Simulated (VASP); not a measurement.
# ZrHg (P4/mmm) in VASP: notebook

The runs below take ZrHg through single point, with PBEsol.

All numbers are computed with VASP 6.6.1; they aren't measurements. Logs are shortened: lines on timing, memory, paths and dates and some standing lists are left out, and cuts for length are marked.

### Step 1. The cell of the first run

It takes space group P4/mmm (No. 123, tetragonal). The conventional cell has a = 3.010 Å, b = 3.010 Å, c = 4.330 Å, α = 90.00°, β = 90.00°, γ = 90.00°. Zr (site symmetry 4/mmm) has 4 Zr at 3.01 Å and 8 Hg at 3.04 Å within 4.0 Å. Hg (site symmetry 4/mmm) has 4 Hg at 3.01 Å and 8 Zr at 3.04 Å within 4.0 Å.

### Step 2. Single point, PBEsol (biaxial strain in the a-b plane: -3.0 %)

Input file INCAR:

```
PREC = Accurate
ENCUT = 550
EDIFF = 1E-6
ISMEAR = 0
SIGMA = 0.1
LREAL = False
LASPH = True
NELM = 120
ALGO = Normal
ISIF = 2
LWAVE = False
LCHARG = False
GGA = PS
NBANDS = 23
GGA_COMPAT = False
```

Input file KPOINTS:

```
Automatic mesh
0
Gamma
  14 14 10
```

Input file POSCAR:

```
ZrHg
1.0
    3.0096645782      0.0000000000      0.0000000000
    0.0000000000      3.0096645782      0.0000000000
    0.0000000000      0.0000000000      4.3295416972
Zr Hg
1 1
Direct
    0.5000000000      0.5000000000      0.5000000000
    0.0000000000      0.0000000000      0.0000000000
```

Potentials or basis: VASP PAW PBE potentials, release 64 (Zr_sv, Hg_sv_GW).

Started as:

```sh
$ cat potpaw_PBE.64/Zr_sv/POTCAR potpaw_PBE.64/Hg_sv_GW/POTCAR > POTCAR
$ mpirun -np 1 vasp_std > vasp.out
```

OUTCAR:

```text
PREC = Accurate
   ENCUT = 550
   EDIFF = 1E-6
   ISMEAR = 0
   LREAL = False
   LASPH = True
   NELM = 120
   ISIF = 2
   GGA = PS

 ion  position               nearest neighbor table
   1  0.500  0.500  0.500-   2 3.04   2 3.04   2 3.04   2 3.04   2 3.04   2 3.04   2 3.04   2 3.04

   2  0.000  0.000  0.000-   1 3.04   1 3.04   1 3.04   1 3.04   1 3.04   1 3.04   1 3.04   1 3.04

  LATTYP: Found a simple tetragonal cell.
 ALAT       =     3.0096645782
 C/A-ratio  =     1.4385462515

  Lattice vectors:

 A1 = (   3.0096645782,   0.0000000000,   0.0000000000)
 A2 = (   0.0000000000,   3.0096645782,   0.0000000000)
 A3 = (   0.0000000000,   0.0000000000,   4.3295416972)

Analysis of symmetry for initial positions (statically):
=====================================================================
 Subroutine PRICEL returns:
 Original cell was already a primitive cell.

 Routine SETGRP: Setting up the symmetry group for a
 simple tetragonal supercell.

 Subroutine GETGRP returns: Found 16 space group operations
 (whereof 16 operations were pure point group operations)
 out of a pool of 16 trial point group operations.

The static configuration has the point symmetry D_4h.

Analysis of symmetry for dynamics (positions and initial velocities):
=====================================================================
 Subroutine PRICEL returns:
 Original cell was already a primitive cell.

 Routine SETGRP: Setting up the symmetry group for a
 simple tetragonal supercell.

 Subroutine GETGRP returns: Found 16 space group operations
 (whereof 16 operations were pure point group operations)
 out of a pool of 16 trial point group operations.

The dynamic configuration has the point symmetry D_4h.

 Subroutine INISYM returns: Found 16 space group operations
 (whereof 16 operations are pure point group operations),
 and found     1 'primitive' translations

----------------------------------------------------------------------------------------

                                     Primitive cell

  volume of cell :      39.2173

  direct lattice vectors                    reciprocal lattice vectors
     3.009664578  0.000000000  0.000000000     0.332262940  0.000000000  0.000000000
     0.000000000  3.009664578  0.000000000     0.000000000  0.332262940  0.000000000
     0.000000000  0.000000000  4.329541697     0.000000000  0.000000000  0.230971329

  length of vectors
     3.009664578  3.009664578  4.329541697     0.332262940  0.332262940  0.230971329

  position of ions in fractional coordinates (direct lattice)
     0.500000000  0.500000000  0.500000000
     0.000000000  0.000000000  0.000000000

  ion indices of the primitive-cell ions
   primitive index   ion index
                 1           1
                 2           2

----------------------------------------------------------------------------------------

 KPOINTS: Automatic mesh

Automatic generation of k-mesh.
 Grid dimensions read from file:
 generate k-points for:   14   14   10

 Generating k-lattice:

  Cartesian coordinates                     Fractional coordinates (reciprocal lattice)
     0.023733067  0.000000000  0.000000000     0.071428571  0.000000000  0.000000000
     0.000000000  0.023733067  0.000000000     0.000000000  0.071428571  0.000000000
     0.000000000  0.000000000  0.023097133     0.000000000  0.000000000  0.100000000

  Length of vectors
     0.023733067  0.023733067  0.023097133

  Shift w.r.t. Gamma in fractional coordinates (k-lattice)
     0.000000000  0.000000000  0.000000000

 Subroutine IBZKPT returns following result:
 ===========================================

 Found    216 irreducible k-points:

 Following reciprocal coordinates:
            Coordinates               Weight
  0.000000  0.000000  0.000000      1.000000
  0.071429  0.000000  0.000000      4.000000
  0.142857  0.000000  0.000000      4.000000
  0.214286  0.000000  0.000000      4.000000
  0.285714  0.000000  0.000000      4.000000
  0.357143  0.000000  0.000000      4.000000
[... 16 lines left out ...]
  0.285714  0.214286  0.000000      8.000000
  0.357143  0.214286  0.000000      8.000000
 [... further k-points ...]
   k-points           NKPTS =    216   k-points in BZ     NKDIM =    216   number of bands    NBANDS=     23
   number of dos      NEDOS =    301   number of ions     NIONS =      2
   total plane-waves  NPLWV =  20736
   dimension x,y,z NGX =    24 NGY =   24 NGZ =   36
   dimension x,y,z NGXF=    48 NGYF=   48 NGZF=   72
   ions per type =               1   1
   NGX,Y,Z   is equivalent  to a cutoff of  13.26, 13.26, 13.82 a.u.
   NGXF,Y,Z  is equivalent  to a cutoff of  26.51, 26.51, 27.65 a.u.
 SYSTEM =  unknown system
   PREC   = accura    normal or accurate (medium, high low for compatibility)
   ISTART =      0    job   : 0-new  1-cont  2-samecut
   ICHARG =      2    charge: 1-file 2-atom 10-const
   ISPIN  =      1    spin polarized calculation?
   LNONCOLLINEAR =      F non collinear calculations
   LSORBIT =      F    spin-orbit coupling
   LASPH  =      T    aspherical Exc in radial PAW
   ENCUT  =  550.0 eV  40.42 Ry    6.36 a.u.   5.76  5.76  8.28*2*pi/ulx,y,z
   NELM   =    120;   NELMIN=  2; NELMDL= -5     # of ELM steps
   EDIFF  = 0.1E-05   stopping-criterion for ELM
   LREAL  =      F    real-space projection
   EDIFFG = 0.1E-04   stopping-criterion for IOM
   NSW    =      0    number of steps for IOM
   IBRION =     -1    ionic relax: 0-MD 1-quasi-New 2-CG
   NFREE  =      0    steps in history (QN), initial steepest desc. (CG)
   ISIF   =      2    stress and relaxation
   ISYM   =      2    0-nonsym 1-usesym 2-fastsym
   POTIM  = 0.5000    time-step for ionic-motion
   TEBEG  =    0.0;   TEEND  =   0.0 temperature during run
   PSTRESS=    0.0 pullay stress
   NELECT =      32.0000    total number of electrons
   NUPDOWN=      -1.0000    fix difference up-down
   EMIN   =  10.00;   EMAX   =-10.00  energy-range for DOS
   EFERMI =   0.00;   METHOD = LEGACY
   ISMEAR =     0;   SIGMA  =   0.10  broadening in eV -4-tet -1-fermi 0-gaus
   EFERMI_NEDOS =   21; number of points for ismear=-14 and -15
   IALGO  =     38    algorithm
   IMIX   =      4    mixing-type and parameters
     AMIX     =   0.40;   BMIX     =  1.00
     AMIX_MAG =   1.60;   BMIX_MAG =  1.00
  volume/ion in A,a.u.               =      19.61       132.33
  Fermi-wavevector in a.u.,A,eV,Ry     =   1.529791  2.890886 31.841179  2.340261
  Thomas-Fermi vector in A             =   2.637363
   LORBIT       =      0    0 simple, 1 ext, 2 COOP (PROOUT), +10 PAW based schemes
   GGA     = PS    functional components
   LHFCALC =     F    Hartree Fock is set to
   AEXX    =    0.0000 exact exchange contribution
   IVDW    =     0    specifies the selected vdW correction
   LEPSILON=     F    determine dielectric tensor
   LRPA    =     F    only Hartree local field effects (RPA)
 non-spin polarized calculation
 Gauss-broadening in eV      SIGMA  =   0.10
  energy-cutoff  :      550.00
  volume of cell :       39.22
 maximum number of plane-waves:      1184
 NGX is ok and might be reduce to    24
   NGX = 11   NGY = 11   NGZ = 17

 number of electron      32.0000000 magnetization

 Free energy of the ion-electron system (eV)
  ---------------------------------------------------
  ext. energy  EPLUGINS =         0.00000000
  ---------------------------------------------------
  free energy    TOTEN  =       -10.24210576 eV

  energy without entropy =      -10.23341761  energy(sigma->0) =      -10.23776168

 E-fermi :   9.6152     XC(G=0): -12.3759

 val. band max:        9.6138485858   @ k =   0.2857   0.2857   0.0000
 cond. band min:       9.6257851727   @ k =   0.4286   0.0000   0.4000
 fundamental gap:      0.0119365868
 Fermi energy:         9.6151727262

 k-point     1 :       0.0000    0.0000    0.0000
  band No.  band energies     occupation
      1    -106.1350      2.00000
      2     -54.4008      2.00000
      3     -54.3678      2.00000
      4     -54.3678      2.00000
      5     -39.1007      2.00000
      6     -17.3255      2.00000
[... 15 lines left out ...]
     22      18.3326      0.00000
     23      18.3326      0.00000

 k-point     2 :       0.0714    0.0000    0.0000
  band No.  band energies     occupation
      1    -106.1349      2.00000
      2     -54.4006      2.00000
      3     -54.3702      2.00000
      4     -54.3677      2.00000
      5     -39.0958      2.00000
      6     -17.3205      2.00000
[... 15 lines left out ...]
     22      18.6367      0.00000
     23      18.7825      0.00000

 k-point     3 :       0.1429    0.0000    0.0000
  band No.  band energies     occupation
      1    -106.1347      2.00000
      2     -54.4000      2.00000
      3     -54.3766      2.00000
      4     -54.3672      2.00000
      5     -39.0821      2.00000
      6     -17.3064      2.00000
[... 15 lines left out ...]
     22      18.9317      0.00000
     23      19.3964      0.00000

 k-point     4 :       0.2143    0.0000    0.0000
  band No.  band energies     occupation
      1    -106.1345      2.00000
      2     -54.3993      2.00000
      3     -54.3859      2.00000
      4     -54.3665      2.00000
      5     -39.0622      2.00000
      6     -17.2859      2.00000
[... 15 lines left out ...]
     22      18.7999      0.00000
     23      20.4221      0.00000

 k-point     5 :       0.2857    0.0000    0.0000
  band No.  band energies     occupation
      1    -106.1342      2.00000
      2     -54.3984      2.00000
      3     -54.3961      2.00000
      4     -54.3658      2.00000
      5     -39.0400      2.00000
      6     -17.2631      2.00000
[... 15 lines left out ...]
     22      18.4819      0.00000
     23      21.6309      0.00000

 k-point     6 :       0.3571    0.0000    0.0000
  band No.  band energies     occupation
      1    -106.1340      2.00000
      2     -54.4054      2.00000
      3     -54.3977      2.00000
      4     -54.3651      2.00000
      5     -39.0198      2.00000
      6     -17.4290      2.00000
[... 15 lines left out ...]
     22      18.0238      0.00000
     23      21.4975      0.00000

 k-point     7 :       0.4286    0.0000    0.0000
  band No.  band energies     occupation
      1    -106.1338      2.00000
      2     -54.4119      2.00000
      3     -54.3972      2.00000
      4     -54.3647      2.00000
      5     -39.0058      2.00000
      6     -17.5511      2.00000
[... 353 lines left out ...]
     22      18.8617      0.00000
     23      20.7851      0.00000

 k-point    21 :       0.5000    0.1429    0.0000
  band No.  band energies     occupation
      1    -106.1335      2.00000
      2     -54.4134      2.00000
      3     -54.3963      2.00000
      4     -54.3731      2.00000
      5     -38.9831      2.00000
      6     -17.5671      2.00000
[... 15 lines left out ...]
     22      19.8471      0.00000
     23      20.2024      0.00000

 k-point    22 :       0.2143    0.2143    0.0000
  band No.  band energies     occupation
      1    -106.1340      2.00000
      2     -54.3979      2.00000
      3     -54.3847      2.00000
      4     -54.3843      2.00000
      5     -39.0244      2.00000
      6     -17.2442      2.00000
[... 15 lines left out ...]
     22      16.6760      0.00000
     23      20.1935      0.00000

 k-point    23 :       0.2857    0.2143    0.0000
  band No.  band energies     occupation
      1    -106.1338      2.00000
      2     -54.3971      2.00000
      3     -54.3947      2.00000
      4     -54.3837      2.00000
      5     -39.0025      2.00000
      6     -17.2201      2.00000
[... 15 lines left out ...]
     22      17.3357      0.00000
     23      20.2304      0.00000

 k-point    24 :       0.3571    0.2143    0.0000
  band No.  band energies     occupation
      1    -106.1335      2.00000
      2     -54.4039      2.00000
      3     -54.3963      2.00000
      4     -54.3829      2.00000
      5     -38.9828      2.00000
      6     -17.3772      2.00000
[... 15 lines left out ...]
     22      18.0256      0.00000
     23      20.2076      0.00000

 [... further k-points ...]

------------------------ aborting loop because EDIFF is reached ----------------------------------------

  FORCE on cell =-STRESS in cart. coord.  units (eV):
  Direction    XX          YY          ZZ          XY          YZ          ZX
  --------------------------------------------------------------------------------------
  -------------------------------------------------------------------------------------
  Total        1.5070825      1.5070825      0.6988549      0.0000000      0.0000000      0.0000000
  in kB       61.5700473     61.5700473     28.5508794      0.0000000      0.0000000      0.0000000
  external PRESSURE =      50.5636580 kB  Pullay stress =       0.0000000 kB

 VOLUME and BASIS-vectors are now :
 -----------------------------------------------------------------------------
  energy-cutoff  :      550.00
  volume of cell :       39.22
      direct lattice vectors                 reciprocal lattice vectors
     3.009664578  0.000000000  0.000000000     0.332262940  0.000000000  0.000000000
     0.000000000  3.009664578  0.000000000     0.000000000  0.332262940  0.000000000
     0.000000000  0.000000000  4.329541697     0.000000000  0.000000000  0.230971329

 POSITION                                       TOTAL-FORCE (eV/Angst)
 -----------------------------------------------------------------------------------
      1.50483      1.50483      2.16477         0.000000      0.000000      0.000000
      0.00000      0.00000      0.00000         0.000000      0.000000      0.000000
 -----------------------------------------------------------------------------------
    total drift:                                0.000000      0.000000      0.000000

  FREE ENERGIE OF THE ION-ELECTRON SYSTEM (eV)
  ---------------------------------------------------
  free  energy   TOTEN  =       -10.2421057569 eV

  energy  without entropy=      -10.2334176070  energy(sigma->0) =      -10.23776168
```

It took 88 s on 1 thread of AMD EPYC 9R45 (Zen 5), shared host; peak memory 0.34 GiB.

What came out:

```
Free energy            : -10.2421 eV
Pressure               : 5.1 GPa
Band gap on the k mesh : zero (bands 16 and 17 overlap by 1.75 eV)
```

Caveat: the cell differs from its parent crystal (biaxial strain in the a-b plane: -3.0 %); the cell stands under pressure; the PAW data sets were made with another functional, which shifts forces and pressure a little; spin-orbit coupling is left out, which moves the levels of the heavy elements.

[end of part 1 of 2]
